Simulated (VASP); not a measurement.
# Lattice of Co2Si across functionals and dispersion corrections, part 2 of 2

Aim: relax Co2Si at several levels and hold each cell against experiment. The start is a cell from a database of measured crystal structures.

VASP 6.6.1, plane waves and PAW; the level of theory is named at each step.

So far. Step 5 (Relaxation with r2SCAN): It ends at 10.45 Å³/atom, -4.1 % from the start, with -0.09 GPa left. The conventional cell has a = 4.855, b = 3.706 and c = 6.968 Å. The largest moment is 1.05 μB. Step 6 (Relaxation with PBE + D3(BJ)): It ends at 10.28 Å³/atom, -5.6 % from the start, with -0.04 GPa left. The conventional cell has a = 4.813, b = 3.675 and c = 6.973 Å. The largest moment is 0.32 μB. Against plain PBE, the dispersion term moves a by -1.4 %, b by -1.0 % and c by -1.0 %.

**7. Relaxation with r2SCAN + rVV10**

This step: r2SCAN with rVV10, spin-polarised from a ferromagnetic start; plane waves and PAW (Co, Si) (VASP 6.6.1).

LUSE_VDW switches on a nonlocal correlation term for dispersion.

INCAR

```
SYSTEM = Co2Si
PREC = Accurate
ENCUT = 520
EDIFF = 1E-06
NELM = 100
ISMEAR = -1
SIGMA = 0.05
LREAL = .FALSE.
ALGO = Normal
METAGGA = R2SCAN
LUSE_VDW = .TRUE.
IVDW_NL = 2
BPARAM = 11.95
CPARAM = 0.0093
LASPH = .TRUE.
NBANDS = 72
ISPIN = 2
MAGMOM = 2 2 2 2 2 2 2 2 0 0 0 0
LMAXMIX = 4
LORBIT = 11
LWAVE = .FALSE.
LCHARG = .FALSE.
KPAR = 8
IBRION = 2
NSW = 60
ISIF = 3
EDIFFG = -0.01
```

POSCAR

```
Co2Si
1.0
    4.9180000000      0.0000000000      0.0000000000
    0.0000000000      3.7380000000      0.0000000000
    0.0000000000      0.0000000000      7.1090000000
Co Si
8 4
Direct
    0.9620000000      0.7500000000      0.2180000000
    0.0380000000      0.2500000000      0.7820000000
    0.5380000000      0.2500000000      0.7180000000
    0.4620000000      0.7500000000      0.2820000000
    0.8260000000      0.7500000000      0.5620000000
    0.1740000000      0.2500000000      0.4380000000
    0.6740000000      0.2500000000      0.0620000000
    0.3260000000      0.7500000000      0.9380000000
    0.2980000000      0.7500000000      0.6110000000
    0.7020000000      0.2500000000      0.3890000000
    0.2020000000      0.2500000000      0.1110000000
    0.7980000000      0.7500000000      0.8890000000
```

KPOINTS

```
Automatic mesh
0
Gamma
6 7 4
0 0 0
```

PAW data sets: Co and Si (PBE family, release 64).

On the command line:

```bash
$ mpirun -np 8 vasp_std
```

Run time: 48 min. Hardware: 8 MPI ranks of Intel Xeon 6975P-C (Granite Rapids), shared host; peak memory 7.9 GiB; 5.7 h of CPU time.

It ends at 10.38 Å³/atom, -4.7 % from the start, with -0.02 GPa left. The conventional cell has a = 4.840, b = 3.700 and c = 6.958 Å. The largest moment is 1.04 μB. Against plain r2SCAN, the dispersion term moves a by -0.3 %, b by -0.2 % and c by -0.1 %.

**8. Relaxation with vdW-DF-cx**

This step: vdW-DF-cx, spin-polarised from a ferromagnetic start; plane waves and PAW (Co, Si) (VASP 6.6.1).

vdW-DF-cx takes its exchange from the same plasmon model as its correlation.

Edit INCAR of step 7 so:

```diff
@@ -9,7 +9,5 @@
 ALGO = Normal
-METAGGA = R2SCAN
+GGA = CX
+AGGAC = 0
 LUSE_VDW = .TRUE.
-IVDW_NL = 2
-BPARAM = 11.95
-CPARAM = 0.0093
 LASPH = .TRUE.
```

POSCAR is that of step 7.

KPOINTS is that of step 7.

On the command line:

```bash
$ mpirun -np 8 vasp_std
```

Wall time 18 min (8 MPI ranks); peak memory 8.3 GiB; 2.3 h of CPU time.

Spin moment in the PAW sphere by atom:

```csv
atom,spin moment in the PAW sphere (μB)
Co1,0.264
Co2,0.264
Co3,0.264
Co4,0.264
Co5,0.150
Co6,0.150
Co7,0.150
Co8,0.150
Si9,-0.011
Si10,-0.011
Si11,-0.011
Si12,-0.011
```

It ends at 10.34 Å³/atom, -5.1 % from the start, with -0.02 GPa left. The conventional cell has a = 4.824, b = 3.680 and c = 6.988 Å. The largest moment is 0.26 μB.

**9. Relaxation with BLYP + D3(BJ)**

This step: BLYP with D3(BJ), spin-polarised from a ferromagnetic start; plane waves and PAW (Co, Si) (VASP 6.6.1).

BLYP comes from molecular chemistry and underbinds dense solids.

Edit INCAR of step 8 so:

```diff
@@ -9,6 +9,12 @@
 ALGO = Normal
-GGA = CX
-AGGAC = 0
-LUSE_VDW = .TRUE.
-LASPH = .TRUE.
+GGA = B5
+ALDAX = 1
+AGGAX = 1
+AGGAC = 1
+ALDAC = 0
+IVDW = 12
+VDW_S6 = 1
+VDW_S8 = 2.6996
+VDW_A1 = 0.4298
+VDW_A2 = 4.2359
 NBANDS = 72
@@ -16,2 +22,3 @@
 MAGMOM = 2 2 2 2 2 2 2 2 0 0 0 0
+LASPH = .TRUE.
 LMAXMIX = 4
```

POSCAR is that of step 8.

KPOINTS is that of step 8.

On the command line:

```bash
$ mpirun -np 8 vasp_std
```

The job ended after 11 min (8 MPI ranks; peak memory 6 GiB).

The run was stopped at its time limit, by a STOPCAR file.

By then 12 ionic steps had been finished.

More ranks or a longer limit would be the way on, or going on from the last geometry.

**10. The cells as a table**

This step: relaxed cells at several levels; plane waves and PAW (VASP 6.6.1).

This step runs nothing: it gathers the runs above.

Lengths are those of the conventional cell; cost is the wall time of each run, as given at its step, times its ranks, without the set-up around it. Results by level, by row:

```csv
level,volume (Å³/atom),change from the start (%),a (Å),b (Å),c (Å),largest site moment (μB),cost (core minutes)
LDA,10.03,-7.9,4.772,3.642,6.926,0,101
PBEsol,10.25,-5.9,4.808,3.671,6.971,0.28,120
PBE,10.63,-2.4,4.883,3.711,7.04,0.4,91.6
r2SCAN,10.45,-4.1,4.855,3.706,6.968,1.052,303
PBE + D3(BJ),10.28,-5.6,4.813,3.675,6.973,0.317,110
r2SCAN + rVV10,10.38,-4.7,4.84,3.7,6.958,1.041,383
vdW-DF-cx,10.34,-5.1,4.824,3.68,6.988,0.264,141
```

**11. Results**

| Item | Value |
| --- | --- |
| volume, LDA | 10.03 Å³/atom |
| volume, PBEsol | 10.25 Å³/atom |
| volume, PBE | 10.63 Å³/atom |
| volume, r2SCAN | 10.45 Å³/atom |
| volume, PBE + D3(BJ) | 10.28 Å³/atom |
| volume, r2SCAN + rVV10 | 10.38 Å³/atom |
| volume, vdW-DF-cx | 10.34 Å³/atom |

In words: For Co2Si the levels give volumes between 10.03 Å³/atom (LDA) and 10.63 Å³/atom (PBE), a spread of 6.0 %, while the cost of the finished runs spans a factor of 4.2. Against the volume of the start, a cell from experiment, PBE comes nearest (-2.4 %) and LDA lies farthest (-7.9 %); thermal expansion is in that cell alone. The costs hold the number of ionic steps as well as the price of the functional. SCAN-type functionals tend to overstate the moments of itinerant magnets. r2SCAN and r2SCAN + rVV10 ended with a moment of the cell far from the others (6.0 and 6.0 against about 1.8 μB), so in another magnetic state, which bears on the volume. Against the listed lengths the levels give a from -3.0 % to -0.7 %, b from -2.6 % to -0.7 % and c from -2.6 % to -1.0 %. LDA ended without moments and the others with them, so the comparison mixes magnetic states. Adding D3(BJ) to PBE changes the volume by -3.3 % (a by -1.4 %, b by -1.0 % and c by -1.0 %). Adding rVV10 to r2SCAN changes the volume by -0.6 % (a by -0.3 %, b by -0.2 % and c by -0.1 %). Pairwise corrections of the D and TS kind ignore the screening in a metal, so they may overbind here. Within 0.02 Å all end in space group Pnma; the runs can't lower the symmetry of the start. Only the typed magnetic starts were tried, so the magnetic ground state may differ and with it the other results. Not obtained: BLYP + D3(BJ), because the run hit its time limit. The largest site moment differs between levels, from 0.00 μB (LDA) to 1.05 μB (r2SCAN); larger moments and larger volumes go together in magnets, so the two can't be judged apart. Each is a single relaxation on the plane waves of the start cell, so larger changes of volume carry a basis-set error that was not tested here. Zero-point and thermal expansion are not included.

[Lines on the potential files, build, host, timing and source positions are cut from VASP's logs without a mark.]

[Logs are printed without paths, hosts, clocks, repeated set-up lines and the standing remarks that a program may print on its own settings, such as how far it seeks lower states.]

[Hosts, paths, dates, database ids (printed as entryN), source tags and the programs' standing remarks are cut or masked in the printed files.]

[A measured line is paired with the nearest computed mode of its activity, which favours agreement.]

[In band tables of VASP the shares of atoms and orbitals are scaled to a sum of 1 inside the atoms' spheres.]
